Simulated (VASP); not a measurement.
# BaWO4 (I4_1/a) in VASP: single point with PBEsol

Aim: the single point of BaWO4 with PBEsol.

Everything below comes from runs of VASP 6.6.1. Logs are shortened: lines on timing, memory, paths and dates and some standing lists are left out, and cuts for length are marked.

## 1. The cell of the first run

The structure is tetragonal, space group I4_1/a (No. 88). The conventional cell has a = 5.606 Å, b = 5.606 Å, c = 12.553 Å, α = 90.00°, β = 90.00°, γ = 90.00°. Ba (site symmetry -4) has 8 O at 2.71 to 2.76 Å within 3.6 Å. Within 2.4 Å of W (site symmetry -4) lie 4 O at 1.79 Å. Within 2.4 Å of O (site symmetry 1) lie 1 W at 1.79 Å.

## 2. Single point, PBEsol

Contents of INCAR:

```
ALGO = Normal
EDIFF = 1E-6
ENCUT = 520
GGA = PS
ISIF = 2
ISMEAR = 0
LASPH = T
LCHARG = F
LREAL = F
LWAVE = F
NBANDS = 60
NELM = 100
PREC = Accurate
SIGMA = 0.01
```

Contents of KPOINTS:

```
k-points
0
Gamma
  6 6 6
```

Contents of POSCAR:

```
BaWO4
1.0
   -2.8031530052      2.8031530052      6.2765649124
    2.8031530052     -2.8031530052      6.2765649124
    2.8031530052      2.8031530052     -6.2765649124
Ba W O
2 2 8
Direct
    0.2500000000      0.7500000000      0.5000000000
    0.5000000000      0.5000000000      0.0000000000
    0.7500000000      0.2500000000      0.5000000000
    0.0000000000      0.0000000000      0.0000000000
    0.1517467727      0.0488464632      0.3595764175
    0.6892700457      0.7921703553      0.6404235825
    0.0607299543      0.4578296447      0.8595764175
    0.5421703553      0.4017467727      0.6029003096
    0.2078296447      0.8482532273      0.8970996904
    0.9511535368      0.3107299543      0.1029003096
    0.7988464632      0.9392700457      0.3970996904
    0.5982532273      0.2011535368      0.1404235825
```

Potentials or basis: VASP PAW PBE potentials, release 64 (Ba_sv, W_sv, O).

Started as:

```
$ cat potpaw_PBE.64/Ba_sv/POTCAR potpaw_PBE.64/W_sv/POTCAR potpaw_PBE.64/O/POTCAR > POTCAR
$ mpirun -np 1 vasp_std > vasp.out
```

OUTCAR:

```text
EDIFF = 1E-6
   ENCUT = 520
   GGA = PS
   ISIF = 2
   ISMEAR = 0
   LASPH = T
   LREAL = F
   NELM = 100
   PREC = Accurate

 ion  position               nearest neighbor table
   1  0.250  0.750  0.500-   9 2.71   5 2.71  10 2.71   6 2.71  11 2.76   7 2.76  12 2.76   8 2.76
                             3 3.96   3 3.96   3 3.96   3 3.96   2 4.21   2 4.21   2 4.21   2 4.21
   2  0.500  0.500  0.000-   8 2.71  12 2.71  11 2.71   7 2.71   6 2.76  10 2.76   5 2.76   9 2.76
                             4 3.96   4 3.96   4 3.96   4 3.96   1 4.21   1 4.21   1 4.21   1 4.21
   3  0.750  0.250  0.500-  11 1.79   7 1.79   8 1.79  12 1.79   1 3.96   1 3.96   1 3.96   1 3.96

   4  0.000  0.000  0.000-  10 1.79   6 1.79   9 1.79   5 1.79   2 3.96   2 3.96   2 3.96   2 3.96

   5  0.152  0.049  0.360-   4 1.79   1 2.71   2 2.76
   6  0.689  0.792  0.640-   4 1.79   1 2.71   2 2.76
   7  0.061  0.458  0.860-   3 1.79   2 2.71   1 2.76
   8  0.542  0.402  0.603-   3 1.79   2 2.71   1 2.76
   9  0.208  0.848  0.897-   4 1.79   1 2.71   2 2.76
  10  0.951  0.311  0.103-   4 1.79   1 2.71   2 2.76
  11  0.799  0.939  0.397-   3 1.79   2 2.71   1 2.76
  12  0.598  0.201  0.140-   3 1.79   2 2.71   1 2.76

  LATTYP: Found a body centered tetragonal cell.
 ALAT       =     5.6063060104
 C/A-ratio  =     2.2391089251

  Lattice vectors:

 A1 = (  -2.8031530052,   2.8031530052,   6.2765649124)
 A2 = (   2.8031530052,  -2.8031530052,   6.2765649124)
 A3 = (   2.8031530052,   2.8031530052,  -6.2765649124)

Analysis of symmetry for initial positions (statically):
=====================================================================
 Subroutine PRICEL returns:
 Original cell was already a primitive cell.

 Routine SETGRP: Setting up the symmetry group for a
 body centered tetragonal supercell.

 Subroutine GETGRP returns: Found  8 space group operations
 (whereof  4 operations were pure point group operations)
 out of a pool of 16 trial point group operations.

The static configuration has the point symmetry S_4 .
 The point group associated with its full space group is C_4h.

Analysis of symmetry for dynamics (positions and initial velocities):
=====================================================================
 Subroutine PRICEL returns:
 Original cell was already a primitive cell.

 Routine SETGRP: Setting up the symmetry group for a
 body centered tetragonal supercell.

 Subroutine GETGRP returns: Found  8 space group operations
 (whereof  4 operations were pure point group operations)
 out of a pool of 16 trial point group operations.

The dynamic configuration has the point symmetry S_4 .
 The point group associated with its full space group is C_4h.

 Subroutine INISYM returns: Found  8 space group operations
 (whereof  4 operations are pure point group operations),
 and found     1 'primitive' translations

----------------------------------------------------------------------------------------

                                     Primitive cell

  volume of cell :     197.2766

  direct lattice vectors                    reciprocal lattice vectors
    -2.803153005  2.803153005  6.276564912     0.000000000  0.178370570  0.079661408
     2.803153005 -2.803153005  6.276564912     0.178370570  0.000000000  0.079661408
     2.803153005  2.803153005 -6.276564912     0.178370570  0.178370570  0.000000000

  length of vectors
     7.423651436  7.423651436  7.423651436     0.195350967  0.195350967  0.252254080

  position of ions in fractional coordinates (direct lattice)
     0.250000000  0.750000000  0.500000000
     0.500000000  0.500000000  0.000000000
     0.750000000  0.250000000  0.500000000
     0.000000000  0.000000000  0.000000000
     0.151746773  0.048846463  0.359576418
     0.689270046  0.792170355  0.640423582
     0.060729954  0.457829645  0.859576418
     0.542170355  0.401746773  0.602900310
     0.207829645  0.848253227  0.897099690
     0.951153537  0.310729954  0.102900310
     0.798846463  0.939270046  0.397099690
     0.598253227  0.201153537  0.140423582

  ion indices of the primitive-cell ions
   primitive index   ion index
                 1           1
                 2           2
                 3           3
                 4           4
                 5           5
                 6           6
                 7           7
                 8           8
                 9           9
                10          10
                11          11
                12          12

----------------------------------------------------------------------------------------

 KPOINTS: k-points

Automatic generation of k-mesh.
 Grid dimensions read from file:
 generate k-points for:    6    6    6

 Generating k-lattice:

  Cartesian coordinates                     Fractional coordinates (reciprocal lattice)
     0.000000000  0.029728428  0.013276901     0.166666667  0.000000000 -0.000000000
     0.029728428  0.000000000  0.013276901     0.000000000  0.166666667 -0.000000000
     0.029728428  0.029728428  0.000000000     0.000000000  0.000000000  0.166666667

  Length of vectors
     0.032558494  0.032558494  0.042042347

  Shift w.r.t. Gamma in fractional coordinates (k-lattice)
     0.000000000  0.000000000  0.000000000

 Subroutine IBZKPT returns following result:
 ===========================================

 Found     36 irreducible k-points:

 Following reciprocal coordinates:
            Coordinates               Weight
  0.000000  0.000000  0.000000      1.000000
  0.166667 -0.000000  0.000000      8.000000
  0.333333 -0.000000  0.000000      8.000000
  0.500000 -0.000000  0.000000      4.000000
  0.166667  0.166667  0.000000      8.000000
  0.333333  0.166667  0.000000      8.000000
[... 16 lines left out ...]
  0.333333 -0.333333  0.166667      4.000000
 -0.166667  0.333333  0.166667      8.000000
 [... further k-points ...]
   k-points           NKPTS =     36   k-points in BZ     NKDIM =     36   number of bands    NBANDS=     60
   number of dos      NEDOS =    301   number of ions     NIONS =     12
   total plane-waves  NPLWV = 175616
   dimension x,y,z NGX =    56 NGY =   56 NGZ =   56
   dimension x,y,z NGXF=   112 NGYF=  112 NGZF=  112
   ions per type =               2   2   8
   NGX,Y,Z   is equivalent  to a cutoff of  12.54, 12.54, 12.54 a.u.
   NGXF,Y,Z  is equivalent  to a cutoff of  25.08, 25.08, 25.08 a.u.
 SYSTEM =  unknown system
   PREC   = accura    normal or accurate (medium, high low for compatibility)
   ISTART =      0    job   : 0-new  1-cont  2-samecut
   ICHARG =      2    charge: 1-file 2-atom 10-const
   ISPIN  =      1    spin polarized calculation?
   LNONCOLLINEAR =      F non collinear calculations
   LSORBIT =      F    spin-orbit coupling
   LASPH  =      T    aspherical Exc in radial PAW
   ENCUT  =  520.0 eV  38.22 Ry    6.18 a.u.  13.80 13.80 13.80*2*pi/ulx,y,z
   NELM   =    100;   NELMIN=  2; NELMDL= -5     # of ELM steps
   EDIFF  = 0.1E-05   stopping-criterion for ELM
   LREAL  =      F    real-space projection
   EDIFFG = 0.1E-04   stopping-criterion for IOM
   NSW    =      0    number of steps for IOM
   IBRION =     -1    ionic relax: 0-MD 1-quasi-New 2-CG
   NFREE  =      0    steps in history (QN), initial steepest desc. (CG)
   ISIF   =      2    stress and relaxation
   ISYM   =      2    0-nonsym 1-usesym 2-fastsym
   POTIM  = 0.5000    time-step for ionic-motion
   TEBEG  =    0.0;   TEEND  =   0.0 temperature during run
   PSTRESS=    0.0 pullay stress
   NELECT =      96.0000    total number of electrons
   NUPDOWN=      -1.0000    fix difference up-down
   EMIN   =  10.00;   EMAX   =-10.00  energy-range for DOS
   EFERMI =   0.00;   METHOD = LEGACY
   ISMEAR =     0;   SIGMA  =   0.01  broadening in eV -4-tet -1-fermi 0-gaus
   EFERMI_NEDOS =   21; number of points for ismear=-14 and -15
   IALGO  =     38    algorithm
   IMIX   =      4    mixing-type and parameters
     AMIX     =   0.40;   BMIX     =  1.00
     AMIX_MAG =   1.60;   BMIX_MAG =  1.00
  volume/ion in A,a.u.               =      16.44       110.94
  Fermi-wavevector in a.u.,A,eV,Ry     =   1.287676  2.433355 22.559959  1.658110
  Thomas-Fermi vector in A             =   2.419676
   LORBIT       =      0    0 simple, 1 ext, 2 COOP (PROOUT), +10 PAW based schemes
   GGA     = PS    functional components
   LHFCALC =     F    Hartree Fock is set to
   AEXX    =    0.0000 exact exchange contribution
   IVDW    =     0    specifies the selected vdW correction
   LEPSILON=     F    determine dielectric tensor
   LRPA    =     F    only Hartree local field effects (RPA)
 non-spin polarized calculation
 Gauss-broadening in eV      SIGMA  =   0.01
  energy-cutoff  :      520.00
  volume of cell :      197.28
 maximum number of plane-waves:      5331
   NGX = 27   NGY = 27   NGZ = 27

 number of electron      95.9999996 magnetization

 Free energy of the ion-electron system (eV)
  ---------------------------------------------------
  ext. energy  EPLUGINS =         0.00000000
  ---------------------------------------------------
  free energy    TOTEN  =      -105.11542993 eV

  energy without entropy =     -105.11542993  energy(sigma->0) =     -105.11542993

 E-fermi :   0.7857     XC(G=0):  -9.9504

 val. band max:        0.7207717152   @ k =   0.0000   0.0000   0.0000
 cond. band min:       5.4062122418   @ k =   0.5000   0.5000   0.5000
 fundamental gap:      4.6854405265
 Fermi energy:         0.7857407673

 k-point     1 :       0.0000    0.0000    0.0000
  band No.  band energies     occupation
      1     -72.4033      2.00000
      2     -72.4032      2.00000
      3     -36.8618      2.00000
      4     -36.8618      2.00000
      5     -36.8599      2.00000
      6     -36.8599      2.00000
[... 52 lines left out ...]
     59       7.8248      0.00000
     60       8.2277      0.00000

 k-point     2 :       0.1667   -0.0000    0.0000
  band No.  band energies     occupation
      1     -72.4033      2.00000
      2     -72.4032      2.00000
      3     -36.8621      2.00000
      4     -36.8619      2.00000
      5     -36.8601      2.00000
      6     -36.8597      2.00000
[... 1383 lines left out ...]
      4     -36.8620      2.00000
      5     -36.8606      2.00000
      6     -36.8592      2.00000
[... 52 lines left out ...]
     59       7.9782      0.00000
     60       8.1404      0.00000

 [... further k-points ...]
[... 5 lines left out ...]
  --------------------------------------------------------------------------------------
  -------------------------------------------------------------------------------------
  Total        2.7756429      2.7756429      2.7535234      0.0000001      0.0000000      0.0000000
  in kB       22.5423172     22.5423172     22.3626735      0.0000007      0.0000000      0.0000000
  external PRESSURE =      22.4824360 kB  Pullay stress =       0.0000000 kB

 VOLUME and BASIS-vectors are now :
 -----------------------------------------------------------------------------
  energy-cutoff  :      520.00
  volume of cell :      197.28
      direct lattice vectors                 reciprocal lattice vectors
    -2.803153005  2.803153005  6.276564912     0.000000000  0.178370570  0.079661408
     2.803153005 -2.803153005  6.276564912     0.178370570  0.000000000  0.079661408
     2.803153005  2.803153005 -6.276564912     0.178370570  0.178370570  0.000000000

 POSITION                                       TOTAL-FORCE (eV/Angst)
 -----------------------------------------------------------------------------------
      2.80315      0.00000      3.13828         0.000000     -0.000000      0.000000
      0.00000      0.00000      6.27656        -0.000000     -0.000000      0.000000
      0.00000      2.80315      3.13828         0.000000     -0.000000      0.000000
      0.00000      0.00000      0.00000        -0.000000     -0.000000      0.000000
      0.71950      1.29639     -0.99787         0.147632      0.245412     -0.205558
      2.08365      1.50676      5.27870        -0.147632     -0.245412     -0.205558
      3.52266      1.29639     -2.14041         0.147632      0.245412      0.205558
      1.29639      2.08365      2.14041         0.245412     -0.147632     -0.205558
      4.30991      0.71950      0.99787        -0.245412      0.147632      0.205558
     -1.50676      2.08365      7.27443         0.245412     -0.147632      0.205558
      1.50676      0.71950      8.41698        -0.245412      0.147632     -0.205558
     -0.71950      1.50676      4.13615        -0.147632     -0.245412      0.205558
 -----------------------------------------------------------------------------------
    total drift:                               -0.000000     -0.000000      0.000000

  FREE ENERGIE OF THE ION-ELECTRON SYSTEM (eV)
  ---------------------------------------------------
  free  energy   TOTEN  =      -105.1154299299 eV

  energy  without entropy=     -105.1154299299  energy(sigma->0) =     -105.11542993
```

Run time: 16 min. Hardware: 1 thread of AMD EPYC 7R13 (Zen 3), shared host; peak memory 0.61 GiB.

What came out:

| Property | Result |
| --- | --- |
| Free energy | -105.1154 eV |
| Pressure | 2.2 GPa |
| Largest force | 0.353 eV/Å |
| Band gap on the k mesh | 4.69 eV (least direct gap 4.73 eV) |

Forces on the atoms (eV/Å):
```
Ba   0.000  0.000  0.000
Ba   0.000  0.000  0.000
W    0.000  0.000  0.000
W    0.000  0.000  0.000
O    0.148  0.245 -0.206
O   -0.148 -0.245 -0.206
O    0.148  0.245  0.206
O    0.245 -0.148 -0.206
O   -0.245  0.148  0.206
O    0.245 -0.148  0.206
O   -0.245  0.148 -0.206
O   -0.148 -0.245  0.206
```

Caveat: the PAW data sets were made with another functional, which shifts forces and pressure a little; spin-orbit coupling is left out, which moves the levels of the heavy elements. A k mesh can miss the band edges.
